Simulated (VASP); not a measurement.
# A slab model of the (0 0 1) face of TiS2, part 3 of 5

How does the (0 0 1) face of TiS2 behave as a surface? The start is a cell from a database of measured crystal structures.

VASP 6.6.1, plane waves and PAW; the level of theory is named at each step.

So far. Step 2 (The bulk reference): Energy at zero smearing: -19.73485 eV. Step 3 (Relaxing the slab): The run ended after 17 ionic steps, 0.032 eV below its first step, once the forces on the free atoms met EDIFFG = -0.03.

The database entry behind the starting cell is an old determination (1949), so it need not match the best structure at ambient conditions.

**4. Potential and states of the slab**

Level of this step: PBE, no spin polarisation; plane waves and PAW (S, Ti) (VASP).

A static run writes the electrostatic potential without exchange and correlation (LVHAR), which is flat in the vacuum and gives the level to count from. The dipole correction cancels the field that unlike faces would set up across the vacuum.

INCAR reads:

```
SYSTEM = TiS2
PREC = Normal
ENCUT = 300
EDIFF = 1E-06
NELM = 120
ISMEAR = 0
SIGMA = 0.05
LREAL = .FALSE.
ALGO = Fast
GGA = PE
NBANDS = 32
LORBIT = 11
LWAVE = .FALSE.
LCHARG = .TRUE.
IDIPOL = 3
LDIPOL = .TRUE.
DIPOL = 0.5 0.5 0.513
LVHAR = .TRUE.
LVACPOTAV = .TRUE.
LELF = .TRUE.
NEDOS = 1500
```

POSCAR reads:

```
TiS2
1.0
    3.4120005726      0.0000000000      0.0000000000
   -1.7060002863      2.9548791736      0.0000000000
    0.0000000000      0.0000000000     23.5425000000
S Ti
4 2
Direct
    0.6666666700      0.3333333300      0.3185727900
    0.3333333300      0.6666666700      0.4395242600
    0.6666666700      0.3333333300      0.5873173448
    0.3333333300      0.6666666700      0.7081886582
    0.0000000000      0.0000000000      0.3790485300
    0.0000000000      0.0000000000      0.6476689774
```

KPOINTS reads:

```
Automatic mesh
0
Gamma
9 9 1
0 0 0
```

Potentials, in the order of the species: S and Ti (PBE family, release 64).

On the command line:

```bash
$ mpirun -np 2 vasp_std
```

The log of the run:

```text
[banner, memory and clock lines left out]
running    2 mpi-ranks, on    1 nodes
 distrk:  each k-point on    2 cores,    1 groups
 distr:  one band on    1 cores,    2 groups

 POSCAR found type information on POSCAR S Ti
 POSCAR found :  2 types and       6 ions
 LDA part: xc-table for (Slater+PW92), standard interpolation
 POSCAR, INCAR and KPOINTS ok, starting setup
 FFT: planning ... GRIDC
 FFT: planning ... GRID_SOFT
 FFT: planning ... GRID
 WAVECAR not read
 entering main loop
       N       E                     dE             d eps       ncg     rms          rms(c)
DAV:   1     0.187684674906E+03    0.18768E+03   -0.81726E+03   768   0.519E+02
DAV:   2    -0.155998114996E+02   -0.20328E+03   -0.18646E+03   928   0.146E+02
DAV:   3    -0.466061872139E+02   -0.31006E+02   -0.30242E+02   992   0.637E+01
DAV:   4    -0.474361776081E+02   -0.82999E+00   -0.82902E+00   928   0.123E+01
DAV:   5    -0.474569532529E+02   -0.20776E-01   -0.20773E-01  1064   0.197E+00    0.250E+01
RMM:   6    -0.413573115177E+02    0.60996E+01   -0.22239E+01   852   0.201E+01    0.117E+01
RMM:   7    -0.409242591452E+02    0.43305E+00   -0.33907E+00   781   0.768E+00    0.117E+01
RMM:   8    -0.399269974394E+02    0.99726E+00   -0.46043E+00   842   0.937E+00    0.586E+00
RMM:   9    -0.396692842305E+02    0.25771E+00   -0.80756E-01   841   0.446E+00    0.308E+00
RMM:  10    -0.395197328554E+02    0.14955E+00   -0.82270E-02   914   0.148E+00    0.699E-01
RMM:  11    -0.395197680365E+02   -0.35181E-04   -0.30353E-02   919   0.647E-01    0.442E-01
RMM:  12    -0.395185988072E+02    0.11692E-02   -0.24018E-03   954   0.232E-01    0.403E-01
RMM:  13    -0.395182415374E+02    0.35727E-03   -0.69230E-04  1018   0.109E-01    0.359E-01
RMM:  14    -0.395180598347E+02    0.18170E-03   -0.15272E-03   925   0.145E-01    0.146E-01
RMM:  15    -0.395179804752E+02    0.79360E-04   -0.75651E-04   917   0.110E-01    0.919E-02
RMM:  16    -0.395178617982E+02    0.11868E-03   -0.89470E-05   957   0.497E-02    0.571E-02
RMM:  17    -0.395178468398E+02    0.14958E-04   -0.32352E-05   950   0.208E-02    0.450E-02
RMM:  18    -0.395179434614E+02   -0.96622E-04   -0.22205E-04  1042   0.401E-02    0.472E-02
RMM:  19    -0.395179814155E+02   -0.37954E-04   -0.21902E-05   968   0.175E-02    0.177E-02
RMM:  20    -0.395181387289E+02   -0.15731E-03   -0.10549E-04  1174   0.265E-02    0.426E-02
RMM:  21    -0.395181300251E+02    0.87038E-05   -0.15700E-04  1179   0.337E-02    0.104E-02
RMM:  22    -0.395181435003E+02   -0.13475E-04   -0.43888E-06   880   0.106E-02    0.118E-02
RMM:  23    -0.395181684944E+02   -0.24994E-04   -0.24081E-05  1026   0.135E-02    0.901E-03
RMM:  24    -0.395182019505E+02   -0.33456E-04   -0.43077E-06   827   0.626E-03    0.800E-03
RMM:  25    -0.395182235782E+02   -0.21628E-04   -0.90107E-06   922   0.827E-03    0.273E-03
RMM:  26    -0.395182353306E+02   -0.11752E-04   -0.84959E-07   670   0.400E-03    0.204E-03
RMM:  27    -0.395182373123E+02   -0.19817E-05   -0.16212E-07   571   0.157E-03    0.214E-03
RMM:  28    -0.395182381109E+02   -0.79854E-06   -0.58558E-08   524   0.107E-03
|                                                                             |
|           W    W    AA    RRRRR   N    N  II  N    N   GGGG   !!!           |
|           W    W   A  A   R    R  NN   N  II  NN   N  G    G  !!!           |
|           W    W  A    A  R    R  N N  N  II  N N  N  G       !!!           |
|           W WW W  AAAAAA  RRRRR   N  N N  II  N  N N  G  GGG   !            |
|           WW  WW  A    A  R   R   N   NN  II  N   NN  G    G                |
|           W    W  A    A  R    R  N    N  II  N    N   GGGG   !!!           |
|                                                                             |
|     Did not find any points to average over, which means that no vacuum     |
|     field-free region was found. Please increase the size of  your cell     |
|     in the dimension of the dipole correction to obtain accurate            |
|     workfunction values.                                                    |
|                                                                             |

   1 F= -.39518238E+02 E0= -.39516608E+02  d E =-.326084E-02
```

It took 13 s on 2 MPI ranks of AMD EPYC 9R45, shared host; peak memory 0.25 GiB; 25 s of CPU time.

OUTCAR, selected parts (step 4):

```text
 Subroutine GETGRP returns: Found  6 space group operations
 (whereof  6 operations were pure point group operations)

The static configuration has the point symmetry C_3v.

 Found     12 irreducible k-points:

   k-points           NKPTS =     12   k-points in BZ     NKDIM =     12   number of bands    NBANDS=     32

   NELECT =      32.0000    total number of electrons

 dipolmoment           0.000000      0.000000      0.000251 electrons x Angstroem

 E-fermi :  -1.1387

 k-point     1 :       0.0000    0.0000    0.0000
  band No.  band energies     occupation
    ...
     10      -3.8886      2.00000
     11      -2.8393      2.00000
     12      -2.1873      2.00000
     13      -1.1222      0.63887
     14      -1.1219      0.63421
     15      -1.1000      0.27290
     16      -1.0997      0.27005
     17      -0.7560      0.00000
     18      -0.7559      0.00000
     19      -0.7536      0.00000
    ...

 k-point     2 :       0.1111    0.0000    0.0000
  band No.  band energies     occupation
    ...
     12      -2.1889      2.00000
     13      -2.1561      2.00000
     14      -1.9620      2.00000
     15      -1.7038      2.00000
     16      -1.6808      2.00000
     17      -0.5873      0.00000
     18      -0.5684      0.00000
     19      -0.2139      0.00000
     20      -0.2075      0.00000
     21       0.0499      0.00000
    ...

  Total       -0.7471889     -0.7471889     -0.2566023      0.0000000      0.0000000      0.0000000
  in kB       -5.0435877     -5.0435877     -1.7320870      0.0000000      0.0000000      0.0000000
  external PRESSURE =      -3.9397541 kB  Pullay stress =       0.0000000 kB

 POSITION                                       TOTAL-FORCE (eV/Angst)
 -----------------------------------------------------------------------------------
      1.70600      0.98496      7.50000        -0.000000      0.000000      0.011469
     -0.00000      1.96992     10.34750         0.000000     -0.000000     -0.035851
      1.70600      0.98496     13.82692         0.000000     -0.000000      0.010796
     -0.00000      1.96992     16.67253         0.000000     -0.000000     -0.015909
      0.00000      0.00000      8.92375         0.000000     -0.000000      0.018109
      0.00000      0.00000     15.24775         0.000000     -0.000000      0.011387
 -----------------------------------------------------------------------------------
    total drift:                               -0.000002     -0.000001     -0.006841

  FREE ENERGIE OF THE ION-ELECTRON SYSTEM (eV)
  ---------------------------------------------------
  free  energy   TOTEN  =       -39.5182381109 eV

  energy  without entropy=      -39.5149772743  energy(sigma->0) =      -39.51660769

 vacuum level on the upper side and lower side of the slab         4.643         4.638

 total charge
# of ion       s       p       d       tot
------------------------------------------
    1        1.358   2.368   0.000   3.725
    2        1.358   2.367   0.000   3.724
    3        1.358   2.368   0.000   3.725
    4        1.358   2.367   0.000   3.725
    5        0.447   0.779   2.407   3.634
    6        0.448   0.780   2.408   3.636
--------------------------------------------------
tot          6.326  11.029   4.815  22.169

[... 5 parts as in an earlier step ...]

[... 6 further parts left out ...]
```

Numbers from this step:

- electronic cycles: 28
- Fermi energy: -1.139 eV
- DOS at the Fermi level: 2.353 states/eV/cell
- dipole moment: 0, 0, 2.51e-4 e·Å
- vacuum levels: 4.643, 4.638 eV
- work functions of the upper and lower face: 5.782, 5.777 eV

The density of states has structure finer than the step of the table below, so its rows give means over 1 eV, whole bins alone (the curve runs from -12.0 to 7.93 eV). Peaks (eV: height): total -4.1: 15.6, -2.8: 18.7, 1.4: 19.6, 1.7: 15.4; S s 6.6: 0.193, 7.0: 0.282, 7.3: 0.218, 7.5: 0.322; S p -4.1: 5.56, -2.8: 7.01, -2.0: 4.77, -1.1: 4.14; Ti s -5.1: 0.626, -4.6: 0.998, 6.7: 0.483, 7.4: 0.550; Ti p -4.1: 1.40, -2.1: 0.875, 7.0: 1.08, 7.7: 0.987.

Means over bins of 0.082 eV. The density of states by energy, zero at the Fermi level; means over each step; values in states/eV/cell:

```tsv
energy (eV)	total	S s	S p	Ti s	Ti p	Ti d
-6	0	0	0	0	0	0
-5	1.92	0.0214	0.635	0.241	0.0323	0.242
-4	5.74	0.106	2.01	0.264	0.382	0.836
-3	8.07	0.0530	2.98	0.100	0.303	2.35
-2	4.66	0.0604	2.07	0.0553	0.344	0.638
-1	3.42	0.0155	1.67	0.00779	0.254	0.389
0	1.86	0.0113	0.236	0.0230	0.0223	1.23
1	6.57	0.0112	0.682	0.0318	0.0903	4.96
2	3.71	0.00334	0.272	0.0460	0.0317	3.07
3	5.84	0.0976	1.06	0.00607	0.0331	3.41
4	2.15	0.0478	0.369	0.00848	0.0106	1.38
5	0.134	0.00364	0.00280	0.00171	3.8e-4	0.00115
6	1.58	0.0561	0.0449	0.0345	0.135	0.0283
7	4.58	0.154	0.175	0.320	0.471	0.128
```

Zero at the Fermi level. Planar average of the electrostatic potential against height:

```tsv
height (Å)	planar average of the electrostatic potential (eV)
0.0	5.78
0.5	5.78
1.0	5.78
1.5	5.78
2.0	5.78
2.5	5.78
3.0	5.78
3.5	5.78
4.0	5.78
4.5	5.77
5.0	5.76
5.5	5.70
6.0	5.39
6.5	3.88
7.0	-3.74
7.5	-11.8
8.0	-7.18
8.5	-3.31
9.0	-3.72
9.5	-3.37
10.0	-9.57
10.5	-10.6
11.0	-0.285
11.5	4.57
12.0	5.41
12.5	5.06
13.0	2.50
13.5	-7.73
14.0	-11.5
14.5	-4.67
15.0	-3.55
15.5	-3.52
16.0	-4.60
16.5	-11.4
17.0	-7.69
17.5	2.55
18.0	5.11
18.5	5.65
19.0	5.75
19.5	5.78
20.0	5.78
20.5	5.78
21.0	5.78
21.5	5.78
22.0	5.78
22.5	5.78
23.0	5.78
```

Density of states in the PAW spheres, an atom over height of the layer and energy from the Fermi level.

Values in states/eV, 22 rows by 6 columns, each cell a mean:
```
0.12 1.85 0.12 0.12 1.85 0.12
0.07 0.47 0.07 0.07 0.47 0.07
0.07 0.11 0.07 0.07 0.10 0.07
0.18 0.09 0.19 0.19 0.09 0.18
0.69 0.55 0.68 0.68 0.54 0.69
0.49 0.37 0.48 0.48 0.37 0.49
0.75 0.71 0.72 0.71 0.71 0.76
0.43 0.61 0.43 0.42 0.60 0.43
1.12 2.18 1.13 1.14 2.19 1.12
0.54 0.89 0.56 0.57 0.90 0.54
0.29 0.44 0.27 0.27 0.45 0.29
0.73 0.96 0.69 0.68 0.96 0.73
0.49 0.72 0.54 0.54 0.73 0.49
0.25 0.41 0.28 0.28 0.41 0.25
0.12 0.20 0.13 0.13 0.20 0.12
0.00 0.00 0.00 0.00 0.00 0.00
0.00 0.00 0.00 0.00 0.00 0.00
0.00 0.00 0.00 0.00 0.00 0.00
0.00 0.00 0.00 0.00 0.00 0.00
0.00 0.00 0.00 0.00 0.00 0.00
0.00 0.00 0.00 0.00 0.00 0.00
0.00 0.00 0.00 0.00 0.00 0.00
```
Columns: height of the layer (Å) from 7.5 to 16.7 (not evenly spaced); rows upwards: energy from the Fermi level (eV) from -7.9 to 0.5.

Electrostatic potential energy in the ca plane at fractional y = 0.000, with atoms of Ti within 0.2 Å of it. With pseudopotentials it is smooth inside the atoms' cores, unlike the true potential.

Values in eV, 5 rows by 16 columns, each cell a mean:
```
  5   5   5   5   5   5   4  -1 -12 -10   1   4   4   2  -9 -12
  5   5   5   5   5   5   3  -2  -5  -4   0   4   4   0  -3  -5
  5   5   5   5   5   4   2  -3   0  -1  -3   3   3  -3  -1   0
  5   5   5   5   5   5   3  -1  -7  -5   1   4   4   1  -5  -7
  5   5   5   5   5   5   4  -2 -13 -11   1   4   4   2 -10 -13
```
Columns run along c (16.0 Å, from fractional 0.01 to 0.69 of the cell; values clipped at the 3rd and 97th percentile), rows up along a (3.4 Å). Atoms in or near the plane, at fractional coordinates: Ti at (0.38, 0.00), Ti at (0.65, 0.00).

ELF in the ca plane at fractional y = 0.000, with atoms of Ti within 0.2 Å of it. It is the smooth field of the valence electrons, not physical close to the nuclei.

Ten even steps from '0' (0.00) to '9' (0.80), each cell a mean:
```
00000000000000000001110000011110000001110000
00000000000000010123553100245431000134542001
00000000000000011357997411589874100478985213
00000000000000223589998623799996201689997325
00000000000000213689999633799996201699997435
00000000000000152478998512689974101579986214
00000000000000000135675201357652000246763102
00000000000000000001221000012210000012210000
00000000000000000000100000000100000001000000
```
Columns run along c (16.0 Å, from fractional 0.01 to 0.69 of the cell), rows up along a (3.4 Å). Atoms in or near the plane, at fractional coordinates: Ti at (0.38, 0.00), Ti at (0.65, 0.00).

Valence density in the ca plane at fractional y = 0.000, with atoms of Ti within 0.2 Å of it. It is the smooth field of the valence electrons, not physical close to the nuclei.

Ten even steps from '0' (0.0 e/Å³) to '9' (1.0 e/Å³), each cell a mean:
```
00000000000000000000113785210000000000125873
00000000000000000001122333211100000001123332
00000000000000000012232112232110000012322112
00000000000000000013432112344210000124432112
00000000000000000023442112344310000134432112
00000000000000000012332112233210000123332112
00000000000000000001222222222100000012222222
00000000000000000000113564211000000001124653
00000000000000000000013896210000000000116983
```
Columns run along c (16.0 Å, from fractional 0.01 to 0.69 of the cell), rows up along a (3.4 Å). Atoms in or near the plane, at fractional coordinates: Ti at (0.38, 0.00), Ti at (0.65, 0.00).

The map of layer states is cut here 0.5 eV above the Fermi level, so it leaves out the states above that.

The vacuum level lies 5.78 eV above the Fermi level at the upper face; both faces agree, as the slab has next to no dipole.

The program found no field-free point at its default tolerance, but its printed level agrees with the flat part of the planar average.

On this mesh the fine structure of the density of states is sampling noise, and high empty states may be cut by the number of bands.

**5. The slab in a field, field -0.2**

A field across the slab, with the atoms held, gives the electronic response: the dipole changes linearly with the field, and the energy has a linear term from the slab's own dipole and a quadratic one from its polarisability.

INCAR reads:

```
SYSTEM = TiS2
PREC = Normal
ENCUT = 300
EDIFF = 1E-06
NELM = 120
ISMEAR = 0
SIGMA = 0.05
LREAL = .FALSE.
ALGO = Fast
GGA = PE
NBANDS = 22
LORBIT = 11
LWAVE = .FALSE.
LCHARG = .FALSE.
KPAR = 2
IDIPOL = 3
LDIPOL = .TRUE.
DIPOL = 0.5 0.5 0.513
EFIELD = -0.2
LVHAR = .TRUE.
```

POSCAR is that of step 4.

KPOINTS is that of step 4.

On the command line:

```bash
$ mpirun -np 2 vasp_std
```

The log of the run:

```text
[... set-up lines as in an earlier step ...]
 entering main loop
       N       E                     dE             d eps       ncg     rms          rms(c)
DAV:   1     0.222917961123E+03    0.22292E+03   -0.85311E+03   528   0.751E+02
DAV:   2    -0.484515235705E+01   -0.22776E+03   -0.21755E+03   682   0.214E+02
DAV:   3    -0.461543023242E+02   -0.41309E+02   -0.39898E+02   746   0.969E+01
DAV:   4    -0.474672986196E+02   -0.13130E+01   -0.12830E+01   656   0.199E+01
DAV:   5    -0.475113706072E+02   -0.44072E-01   -0.44056E-01   694   0.371E+00    0.250E+01
RMM:   6    -0.411545359900E+02    0.63568E+01   -0.52631E+01   573   0.404E+01    0.100E+01
RMM:   7    -0.469076046887E+02   -0.57531E+01   -0.17663E+01   558   0.290E+01    0.184E+01
RMM:   8    -0.411629826276E+02    0.57446E+01   -0.52218E+00   539   0.989E+00    0.121E+01
RMM:   9    -0.395895804729E+02    0.15734E+01   -0.67785E+00   654   0.173E+01    0.294E+00
RMM:  10    -0.395632558055E+02    0.26325E-01   -0.97106E-01   576   0.603E+00    0.206E+00
RMM:  11    -0.395350177177E+02    0.28238E-01   -0.17646E-01   614   0.257E+00    0.981E-01
RMM:  12    -0.395326483732E+02    0.23693E-02   -0.70580E-02   635   0.136E+00    0.456E-01
RMM:  13    -0.395298480492E+02    0.28003E-02   -0.13477E-02   653   0.795E-01    0.143E-01
RMM:  14    -0.395302933628E+02   -0.44531E-03   -0.60507E-03   657   0.499E-01    0.227E-01
RMM:  15    -0.395300591061E+02    0.23426E-03   -0.19152E-03   650   0.308E-01    0.932E-02
RMM:  16    -0.395301878963E+02   -0.12879E-03   -0.86971E-04   718   0.146E-01    0.110E-01
RMM:  17    -0.395302349831E+02   -0.47087E-04   -0.33249E-04   654   0.102E-01    0.649E-02
RMM:  18    -0.395302270147E+02    0.79684E-05   -0.25894E-04   660   0.865E-02    0.264E-02
RMM:  19    -0.395302584817E+02   -0.31467E-04   -0.53426E-05   704   0.383E-02    0.273E-02
RMM:  20    -0.395303570331E+02   -0.98551E-04   -0.24408E-05   643   0.249E-02    0.144E-02
RMM:  21    -0.395304219640E+02   -0.64931E-04   -0.17928E-05   615   0.223E-02    0.172E-02
RMM:  22    -0.395304467893E+02   -0.24825E-04   -0.84112E-06   599   0.124E-02    0.105E-02
RMM:  23    -0.395304748209E+02   -0.28032E-04   -0.76345E-06   583   0.115E-02    0.614E-03
RMM:  24    -0.395305109613E+02   -0.36140E-04   -0.42575E-06   527   0.823E-03    0.532E-03
RMM:  25    -0.395305242369E+02   -0.13276E-04   -0.91537E-07   406   0.631E-03    0.348E-03
RMM:  26    -0.395305421839E+02   -0.17947E-04   -0.22592E-06   445   0.663E-03    0.253E-03
RMM:  27    -0.395305448325E+02   -0.26486E-05   -0.33064E-07   381   0.338E-03    0.219E-03
RMM:  28    -0.395305484787E+02   -0.36462E-05   -0.25917E-07   317   0.215E-03    0.247E-03
RMM:  29    -0.395305493068E+02   -0.82809E-06   -0.17608E-07   337   0.208E-03
   1 F= -.39530549E+02 E0= -.39528938E+02  d E =-.322164E-02
```

It took 9.8 s on 2 MPI ranks; peak memory 0.28 GiB.

From OUTCAR (step 5):

```text
   NELECT =      32.0000    total number of electrons

 dipolmoment           0.000000      0.000000     -0.123418 electrons x Angstroem

 E-fermi :  -1.1319

 k-point     1 :       0.0000    0.0000    0.0000
  band No.  band energies     occupation
    ...
     10      -3.8798      2.00000
     11      -2.8327      2.00000
     12      -2.1791      2.00000
     13      -1.1172      0.67777
     14      -1.1170      0.67299
     15      -1.0899      0.23495
     16      -1.0897      0.23239
     17      -0.7512      0.00000
     18      -0.7511      0.00000
     19      -0.7430      0.00000
    ...

  Total       -0.7412609     -0.7412609     -0.2689335     -0.0000000     -0.0000000     -0.0000000
  in kB       -5.0035734     -5.0035734     -1.8153241     -0.0000000     -0.0000000     -0.0000000
  external PRESSURE =      -3.9408236 kB  Pullay stress =       0.0000000 kB

 POSITION                                       TOTAL-FORCE (eV/Angst)
 -----------------------------------------------------------------------------------
      1.70600      0.98496      7.50000         0.000000     -0.000000     -0.009200
     -0.00000      1.96992     10.34750        -0.000000      0.000000     -0.046333
      1.70600      0.98496     13.82692        -0.000000      0.000000      0.000679
     -0.00000      1.96992     16.67253         0.000000      0.000000     -0.034420
      0.00000      0.00000      8.92375         0.000000      0.000000      0.047818
      0.00000      0.00000     15.24775         0.000000      0.000000      0.041456
 -----------------------------------------------------------------------------------
    total drift:                               -0.000001      0.000000     -0.007244

  FREE ENERGIE OF THE ION-ELECTRON SYSTEM (eV)
  ---------------------------------------------------
  free  energy   TOTEN  =       -39.5305493068 eV

  energy  without entropy=      -39.5273276688  energy(sigma->0) =      -39.52893849

 vacuum level on the upper side and lower side of the slab         5.788         3.483

[... 8 parts as in an earlier step ...]

[... 9 further parts left out ...]
```

This step gave:

* electronic cycles: 29
* free energy (TOTEN): -39.53 eV
* energy at zero smearing: -39.53 eV
* Fermi energy: -1.132 eV
* dipole moment: 0, 0, -0.1234 e·Å

Zero at the Fermi level. Planar average of the electrostatic potential against height:

```tsv
height (Å)	planar average of the electrostatic potential (eV)
0.0	6.61
0.5	4.87
1.0	4.67
1.5	4.77
2.0	4.87
2.5	4.97
3.0	5.07
3.5	5.17
4.0	5.27
4.5	5.37
5.0	5.45
5.5	5.49
6.0	5.27
6.5	3.82
7.0	-3.77
7.5	-11.8
8.0	-7.19
8.5	-3.32
9.0	-3.73
9.5	-3.37
10.0	-9.57
10.5	-10.6
11.0	-0.287
11.5	4.57
12.0	5.41
12.5	5.06
13.0	2.50
13.5	-7.73
14.0	-11.5
14.5	-4.67
15.0	-3.54
15.5	-3.51
16.0	-4.59
16.5	-11.4
17.0	-7.67
17.5	2.59
18.0	5.22
18.5	5.83
19.0	6.03
19.5	6.15
20.0	6.26
20.5	6.36
21.0	6.46
21.5	6.56
22.0	6.66
22.5	6.76
23.0	6.86
```

VASP counts the dipole in electrons times Å, so a positive number points the physical dipole along −c. A positive EFIELD is likewise a physical field along −c.

Energy at zero smearing: -39.52894 eV.

(Part 3 of 5 ends here.)

[Lines on the potential files, build, host, timing and source positions are cut from VASP's logs without a mark.]

[Logs are printed without paths, hosts, clocks, repeated set-up lines and the standing remarks that a program may print on its own settings, such as how far it seeks lower states.]

[Hosts, paths, dates, database ids (printed as entryN), source tags and the programs' standing remarks are cut or masked in the printed files.]

[In band tables of VASP the shares of atoms and orbitals are scaled to a sum of 1 inside the atoms' spheres.]

[Runs that stopped without an error message from VASP are left out.]
